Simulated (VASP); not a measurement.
**A slab model of a few sheets of WS2**

Aim: model a few sheets of WS2 by a slab and find how far its highest filled level lies below the vacuum.

Method: r2SCAN, no spin polarisation; plane waves and PAW (S, W), in VASP 6.6.1.

This is a report of a sequence of runs, with most program output left out.

**1. Set-up**

The cell holds 9 atoms: 6 S and 3 W. Cell: a = 3.180 Å, b = 3.180 Å, c = 30.625 Å, α = 90.0°, β = 90.0°, γ = 120.0°. It derives from WS2 (Tungstenite). A few sheets cut from a layered arrangement of the crystal. Vacuum lies along c.

**2. Relaxing the slab**

All atoms relax at the fixed cell.

INCAR

```
SYSTEM = WS2
PREC = Normal
ENCUT = 300
EDIFF = 1E-05
NELM = 120
ISMEAR = 0
SIGMA = 0.05
LREAL = .FALSE.
ALGO = Normal
METAGGA = R2SCAN
LASPH = .TRUE.
NBANDS = 36
LORBIT = 11
LWAVE = .FALSE.
LCHARG = .FALSE.
KPAR = 4
IBRION = 2
NSW = 40
ISIF = 2
EDIFFG = -0.03
POTIM = 0.4
MAXMIX = 40
IDIPOL = 3
LDIPOL = .TRUE.
DIPOL = 0.5 0.5 0.5
```

POSCAR

```
WS2
1.0
    3.1800000000      0.0000000000      0.0000000000
   -1.5900000000      2.7539607840      0.0000000000
    0.0000000000      0.0000000000     30.6250000000
S W
6 3
Direct
    0.6666666670      0.3333333330      0.7551020410
    0.6666666670      0.3333333330      0.6530612240
    0.3333333330      0.6666666670      0.5510204080
    0.3333333330      0.6666666670      0.4489795920
    0.6666666670      0.3333333330      0.3469387760
    0.6666666670      0.3333333330      0.2448979590
    0.3333333330      0.6666666670      0.7040816330
    0.6666666670      0.3333333330      0.5000000000
    0.3333333330      0.6666666670      0.2959183670
```

KPOINTS

```
Automatic mesh
0
Gamma
9 9 1
0 0 0
```

Potentials, in the order of the species: S and W (PBE family, release 64).

Command:

```sh
$ mpirun -np 4 vasp_std
```

Run time: 99 s. Hardware: 4 MPI ranks of AMD EPYC 7R43, shared host; peak memory 0.63 GiB.

This run has no spin polarisation, so a moment on W, if there is one, isn't seen. The gap is read on the k-mesh alone, so it is an upper bound where the band edges lie off the mesh. The PAW data sets were made with PBE, which is usual practice but a small mismatch for other functionals. The data set W keeps the semicore shell frozen, which is cheaper and a little less accurate. The run keeps the 12 symmetry operations of its start, so it cannot find a distortion of lower symmetry.

Step by step:

| step | energy less that of the first step (eV) | largest force (eV/Å) |
| --- | --- | --- |
| 1 | 0.0000 | 0.1803 |
| 2 | -0.0038 | 0.0523 |
| 3 | -0.0040 | 0.0283 |

The relaxed structure:

```
S W
1.0
     3.18000    0.00000    0.00000
    -1.59000    2.75396    0.00000
     0.00000    0.00000   30.62500
S W
6 3
Direct
  0.66667 0.33333 0.75491
  0.66667 0.33333 0.65334
  0.33333 0.66667 0.55075
  0.33333 0.66667 0.44925
  0.66667 0.33333 0.34666
  0.66667 0.33333 0.24509
  0.33333 0.66667 0.70413
  0.66667 0.33333 0.50000
  0.33333 0.66667 0.29587
```

This step gave:

* electronic cycles: 32
* electrons: 54
* free energy (TOTEN): -210.4198 eV
* Fermi energy: 1.747 eV
* labelled metallic, from the levels on this mesh: no
* dipole moment: 0, 0, 0 e·Å
* gap on the k-mesh: 1.332 eV
* least direct gap on the k-mesh: 1.864 eV

The run ended after 3 ionic steps, 0.004 eV below its first step, once the forces on the free atoms met EDIFFG = -0.03.

Only the dipole across the slab is computed (IDIPOL = 3); zeros along the plane are no results.

**3. Vacuum level and density of states**

A static run writes the electrostatic potential without exchange and correlation (LVHAR), which is flat in the vacuum and gives the level to count from. The dipole correction cancels the field that unlike faces would set up across the vacuum.

INCAR

```
SYSTEM = WS2
PREC = Normal
ENCUT = 300
EDIFF = 1E-06
NELM = 120
ISMEAR = 0
SIGMA = 0.05
LREAL = .FALSE.
ALGO = Normal
METAGGA = R2SCAN
LASPH = .TRUE.
NBANDS = 49
LORBIT = 11
LWAVE = .FALSE.
LCHARG = .TRUE.
IDIPOL = 3
LDIPOL = .TRUE.
DIPOL = 0.5 0.5 0.5
LVHAR = .TRUE.
LVACPOTAV = .TRUE.
LELF = .TRUE.
NEDOS = 1500
```

POSCAR

```
WS2
1.0
    3.1800000000      0.0000000000      0.0000000000
   -1.5900000000      2.7539607840      0.0000000000
    0.0000000000      0.0000000000     30.6250000000
S W
6 3
Direct
    0.6666666670      0.3333333330      0.7549094508
    0.6666666670      0.3333333330      0.6533364833
    0.3333333330      0.6666666670      0.5507467837
    0.3333333330      0.6666666670      0.4492532163
    0.6666666670      0.3333333330      0.3466635167
    0.6666666670      0.3333333330      0.2450905492
    0.3333333330      0.6666666670      0.7041276066
    0.6666666670      0.3333333330      0.5000000000
    0.3333333330      0.6666666670      0.2958723934
```

KPOINTS is that of step 2.

KPOINTS_OPT

```
Line mode
14
Line-mode
Reciprocal
  0.00000000   0.00000000   0.00000000 GAMMA
  0.50000000   0.00000000   0.00000000 M

  0.50000000   0.00000000   0.00000000 M
  0.33333333   0.33333333   0.00000000 K

  0.33333333   0.33333333   0.00000000 K
  0.00000000   0.00000000   0.00000000 GAMMA
```

Command:

```sh
$ mpirun -np 4 vasp_std
```

The job ended after 2.7 min (4 MPI ranks; peak memory 0.47 GiB).

Numbers from this step:

```
electronic cycles                                 : 24
Fermi energy                                      : 1.694 eV
least gap on mesh and path                        : 1.332 eV
least direct gap on mesh and path                 : 1.864 eV
vacuum levels                                     : 6.84, 6.84 eV
ionisation potentials of the upper and lower face : 5.358, 5.358 eV
electron affinities of the upper and lower face   : 4.027, 4.027 eV
```

The electronic bands at the labelled points (eV, zero at the valence-band top; v1 is the highest filled band, c1 the lowest empty one):

| point | v4 | v3 | v2 | v1 | c1 | c2 | c3 | c4 |
| --- | --- | --- | --- | --- | --- | --- | --- | --- |
| Γ | -2.01 | -0.81 | -0.34 | 0.00 | 2.51 | 2.51 | 2.52 | 2.52 |
| 0.46 of the way | -1.93 | -1.34 | -1.29 | -1.27 | 1.74 | 1.99 | 2.11 | 2.18 |
| M | -1.92 | -1.60 | -1.53 | -1.49 | 2.38 | 2.40 | 2.41 | 2.81 |
| 0.46 of the way | -2.70 | -1.16 | -1.07 | -1.01 | 2.10 | 2.13 | 2.16 | 3.03 |
| K | -3.01 | -0.65 | -0.59 | -0.53 | 1.33 | 1.34 | 1.34 | 2.62 |
| 0.46 of the way | -2.00 | -1.51 | -1.49 | -1.48 | 1.40 | 1.66 | 1.94 | 2.38 |
| Γ | -2.01 | -0.81 | -0.34 | 0.00 | 2.51 | 2.51 | 2.52 | 2.52 |

Of the projections kept (S, W), the largest for each band there; the rest of the weight can lie on other orbitals:

| point | v4 | v3 | v2 | v1 | c1 | c2 | c3 | c4 |
| --- | --- | --- | --- | --- | --- | --- | --- | --- |
| Γ | S 0.83 | W 0.83 | W 0.74 | W 0.74 | W 0.56 | W 0.56 | W 0.55 | W 0.55 |
| M | S 0.78 | W 0.74 | W 0.75 | W 0.77 | W 0.97 | W 0.97 | W 0.97 | W 0.92 |
| K | S 0.64 | W 0.84 | W 0.83 | W 0.82 | W 0.96 | W 0.96 | W 0.96 | W 0.81 |
| Γ | S 0.83 | W 0.83 | W 0.74 | W 0.74 | W 0.56 | W 0.56 | W 0.55 | W 0.55 |

The density of states has structure finer than the step of the table below, so its rows give means over 1 eV, whole bins alone (the curve runs from -12.0 to 9.29 eV). Peaks (eV: height): total -4.1: 21.0, -2.9: 23.1, 2.3: 17.5, 2.7: 18.1; S s -5.1: 0.577, -4.9: 0.548, 6.4: 0.377, 7.5: 0.547; S p -4.1: 7.41, -2.9: 9.12, -2.7: 5.01, -2.4: 4.39; W s -6.6: 1.09, 6.4: 1.47, 6.6: 0.847, 7.5: 1.38; W p -4.1: 0.825, -2.9: 1.51, 7.5: 0.746, 8.9: 0.775.

Means over bins of 0.081 eV. The density of states by energy, zero at the valence-band top; means over each step; values in states/eV/cell:

| energy (eV) | total | S s | S p | W s | W p | W d |
| --- | --- | --- | --- | --- | --- | --- |
| -9 | 0 | 0 | 0 | 0 | 0 | 0 |
| -8 | 0.0179 | 8.4e-4 | 0.00443 | 0.00266 | 1.9e-5 | 0.00311 |
| -7 | 4.34 | 0.0871 | 1.30 | 0.522 | 0.122 | 0.790 |
| -6 | 5.38 | 0.0955 | 1.77 | 0.177 | 0.182 | 1.39 |
| -5 | 6.75 | 0.300 | 2.18 | 0.333 | 0.288 | 1.59 |
| -4 | 7.41 | 0.0589 | 2.71 | 0.0477 | 0.312 | 2.29 |
| -3 | 8.07 | 0.0990 | 3.24 | 0.0432 | 0.371 | 2.17 |
| -2 | 5.59 | 0.0589 | 2.24 | 0.0183 | 0.363 | 1.31 |
| -1 | 4.19 | 0.0299 | 0.702 | 0.0334 | 0.0920 | 2.48 |
| 0 | 0.251 | 0.00524 | 0.0481 | 0.00564 | 0.00126 | 0.146 |
| 1 | 0.317 | 0.00275 | 0.0321 | 0.0111 | 0.00154 | 0.199 |
| 2 | 8.24 | 0.0709 | 1.39 | 0.0620 | 0.0958 | 4.92 |
| 3 | 8.15 | 0.130 | 1.18 | 0.0729 | 0.0864 | 4.89 |
| 4 | 5.28 | 0.111 | 1.22 | 0.00367 | 0.0325 | 2.49 |
| 5 | 2.85 | 0.110 | 0.451 | 0.196 | 0.0266 | 1.10 |
| 6 | 3.00 | 0.0864 | 0.196 | 0.435 | 0.102 | 0.178 |
| 7 | 3.45 | 0.0753 | 0.235 | 0.379 | 0.150 | 0.175 |
| 8 | 5.74 | 0.191 | 0.394 | 0.350 | 0.374 | 0.287 |

The planar average of the electrostatic potential oscillates, so the rows of the table below give means over windows of 1 Å about each position, cut where the curve ends. Its maxima inside the range that stand out by 2 % of the span (Å: eV): 8.3: -6.37, 9.8: -6.39, 12.1: 4.48, 14.5: -6.39, 16.1: -6.39, 18.5: 4.48, 20.8: -6.39, 22.3: -6.37. Its minima: 7.5: -14.9, 9.1: -10.3, 10.6: -14.9, 13.8: -15.0, 15.3: -10.3, 16.8: -15.0, 20.0: -14.9, 21.5: -10.3, 23.1: -14.9.

Zero at the Fermi level. The planar average of the electrostatic potential by height; means over each step:

| height (Å) | planar average of the electrostatic potential (eV) |
| --- | --- |
| 0 | 5.15 |
| 1 | 5.15 |
| 2 | 5.15 |
| 3 | 5.15 |
| 4 | 5.15 |
| 5 | 5.12 |
| 6 | 4.50 |
| 7 | -5.79 |
| 8 | -10.1 |
| 9 | -9.37 |
| 10 | -9.27 |
| 11 | -7.93 |
| 12 | 3.94 |
| 13 | -1.46 |
| 14 | -11.9 |
| 15 | -8.78 |
| 16 | -8.26 |
| 17 | -11.3 |
| 18 | 2.92 |
| 19 | 1.84 |
| 20 | -12.1 |
| 21 | -8.19 |
| 22 | -8.40 |
| 23 | -12.3 |
| 24 | 0.399 |
| 25 | 4.96 |
| 26 | 5.14 |
| 27 | 5.15 |
| 28 | 5.15 |
| 29 | 5.15 |
| 30 | 5.15 |

Density of states in the PAW spheres, an atom over height of the layer and energy from the Fermi level.

Ten even steps from '0' (0.00 states/eV) to '9' (1.43 states/eV), each cell a mean:
```
000000000
000000000
000000000
010000010
060060060
191191191
141141141
323323323
333333333
585585585
141141141
131141131
595494595
131232131
363363363
353353353
232232232
131232131
262252262
142242241
011111110
000000000
```
Columns: height of the layer (Å) from 7.5 to 23.1 (not evenly spaced); rows upwards: energy from the Fermi level (eV) from -7.9 to 0.5.

ELF in the ca plane at fractional y = 0.333, with atoms of S and W within 0.2 Å of it. It is the smooth field of the valence electrons, not physical close to the nuclei.

Values, 5 rows by 16 columns, each cell a mean:
```
0.00 0.00 0.00 0.00 0.01 0.41 0.85 0.79 0.48 0.52 0.79 0.72 0.10 0.38 0.24 0.11
0.00 0.00 0.00 0.00 0.02 0.63 0.92 0.54 0.48 0.51 0.55 0.87 0.08 0.15 0.14 0.02
0.00 0.00 0.00 0.00 0.01 0.44 0.83 0.78 0.47 0.51 0.79 0.70 0.11 0.41 0.26 0.12
0.00 0.00 0.00 0.00 0.00 0.07 0.26 0.43 0.24 0.25 0.43 0.19 0.33 0.72 0.51 0.34
0.00 0.00 0.00 0.00 0.00 0.08 0.26 0.43 0.24 0.25 0.43 0.19 0.33 0.73 0.52 0.34
```
Columns run along c (16.0 Å, from fractional 0.01 to 0.53 of the cell), rows up along a (3.2 Å). Atoms in or near the plane, at fractional coordinates: S at (0.35, 0.67), S at (0.25, 0.67), W at (0.50, 0.67).

Electrostatic potential energy in the ca plane at fractional y = 0.333, with atoms of S and W within 0.2 Å of it. With pseudopotentials it is smooth inside the atoms' cores, unlike the true potential.

Values in eV, 5 rows by 16 columns, each cell a mean:
```
  7   7   7   7   7   7  -2 -35  -4  -4 -35  -2   6   3 -10 -19
  7   7   7   7   7   7 -14 -70 -10  -8 -69 -16   6   4 -16 -29
  7   7   7   7   7   7  -2 -37  -4  -4 -36  -3   6   3 -10 -20
  7   7   7   7   7   7   5   1  -6  -7   1   5   5  -2  -2  -3
  7   7   7   7   7   7   5   2  -6  -7   2   5   5  -2  -1  -2
```
Columns run along c (16.0 Å, from fractional 0.01 to 0.53 of the cell; values clipped at the 3rd and 97th percentile), rows up along a (3.2 Å). Atoms in or near the plane, at fractional coordinates: S at (0.35, 0.67), S at (0.25, 0.67), W at (0.50, 0.67).

Valence density in the ca plane at fractional y = 0.333, with atoms of S and W within 0.2 Å of it. It is the smooth field of the valence electrons, not physical close to the nuclei.

Values in units of 1e-1 e/Å³, 5 rows by 16 columns, each cell a mean:
```
0.0 0.0 0.0 0.0 0.0 0.2 3.6 9.2 4.9 4.7 9.3 3.9 0.5 2.0 4.3 5.4
0.0 0.0 0.0 0.0 0.0 0.2 6.4 6.2 5.9 5.7 6.2 6.6 0.5 1.2 5.0 7.2
0.0 0.0 0.0 0.0 0.0 0.2 3.7 9.2 4.9 4.8 9.2 3.9 0.5 2.1 4.3 5.5
0.0 0.0 0.0 0.0 0.0 0.1 0.8 2.9 3.4 3.5 2.9 0.9 0.8 4.2 4.0 3.1
0.0 0.0 0.0 0.0 0.0 0.1 0.8 2.7 3.4 3.4 2.7 0.8 0.8 4.2 4.0 3.0
```
Columns run along c (16.0 Å, from fractional 0.01 to 0.53 of the cell), rows up along a (3.2 Å). Atoms in or near the plane, at fractional coordinates: S at (0.35, 0.67), S at (0.25, 0.67), W at (0.50, 0.67).

The map of layer states is cut here 0.5 eV above the Fermi level, so it leaves out the states above that.

The vacuum level lies 5.36 eV above the highest filled level at the upper face; both faces agree, as the slab has next to no dipole.

The program found no field-free point at its default tolerance, but its printed level agrees with the flat part of the planar average.

**4. Derived quantities**

This step: slab, r2SCAN; plane waves and PAW (VASP 6.6.1).

This step runs nothing: it gathers the runs above.

This step gave:

* ionisation potential at the upper face: 5.358 eV

**5. Slab, other settings: IMIX = 1 and AMIX = 0.4**

This step: r2SCAN, no spin polarisation; plane waves and PAW (S, W) (VASP 6.6.1).

The run is repeated with some settings moved, to see what they change.

Edit INCAR of step 3 so:

```diff
@@ -11,6 +11,7 @@
 LASPH = .TRUE.
-NBANDS = 49
+NBANDS = 36
 LORBIT = 11
 LWAVE = .FALSE.
-LCHARG = .TRUE.
+LCHARG = .FALSE.
+KPAR = 4
 IDIPOL = 3
@@ -20,3 +21,3 @@
 LVACPOTAV = .TRUE.
-LELF = .TRUE.
-NEDOS = 1500
+IMIX = 1
+AMIX = 0.4
```

POSCAR is that of step 3.

KPOINTS is that of step 3.

Command:

```sh
$ mpirun -np 4 vasp_std
```

The job ended after 61 s (4 MPI ranks; peak memory 0.63 GiB; 4 min of CPU time).

IMIX and AMIX act on the way to self-consistency or on speed; a fully converged result doesn't depend on them, though slow mixing can meet EDIFF with the stress still off.

This step gave:

```yaml
electronic_cycles: 21
free_energy_toten: -210.4191 eV
fermi_energy: 1.607 eV
gap_on_the_k_mesh: 1.307 eV
least_direct_gap_on_the_k_mesh: 1.827 eV
```

Settings moved on purpose: IMIX = 1 and AMIX = 0.4.

Against the run that it repeats, NBANDS also differs.

Side by side:

| quantity | this run | the run it repeats | difference |
| --- | --- | --- | --- |
| energy at zero smearing (eV) | -210.42 | -210.42 | 7.3e-4 |
| free energy (TOTEN) (eV) | -210.42 | -210.42 | 7.3e-4 |
| Fermi energy (eV) | 1.6073 | 1.6943 | -0.0870 |
| electronic cycles | 21 | 24 | -3 |

The energy stays within 0.1 meV an atom.

**6. Results**

| Quantity | Value |
| --- | --- |
| ionisation potential of the slab | 5.36 eV |

**Reading.** The ionisation potential is 5.36 eV at both faces. The crystal is layered and no dispersion term is used, so the spacing and binding between its layers, and what hangs on them, are unreliable. The atom that ends on top (S) moved inwards by 0.01 Å, counted from the mean of all atoms. Semilocal band edges put the ionisation potential too low and the gap too small. Spin-orbit coupling is left out, which matters for the heavy elements here. The cell in the plane was kept as given and was not relaxed here. The slab has a gap, so the level below the vacuum is counted from the highest filled level.

[Lines on the potential files, build, host, timing and source positions are cut from VASP's logs without a mark.]

[Logs are printed without paths, hosts, clocks, repeated set-up lines and the standing remarks that a program may print on its own settings, such as how far it seeks lower states.]

[Hosts, paths, dates, database ids (printed as entryN), source tags and the programs' standing remarks are cut or masked in the printed files.]

[In band tables of VASP the shares of atoms and orbitals are scaled to a sum of 1 inside the atoms' spheres.]

[Runs that stopped without an error message from VASP are left out.]
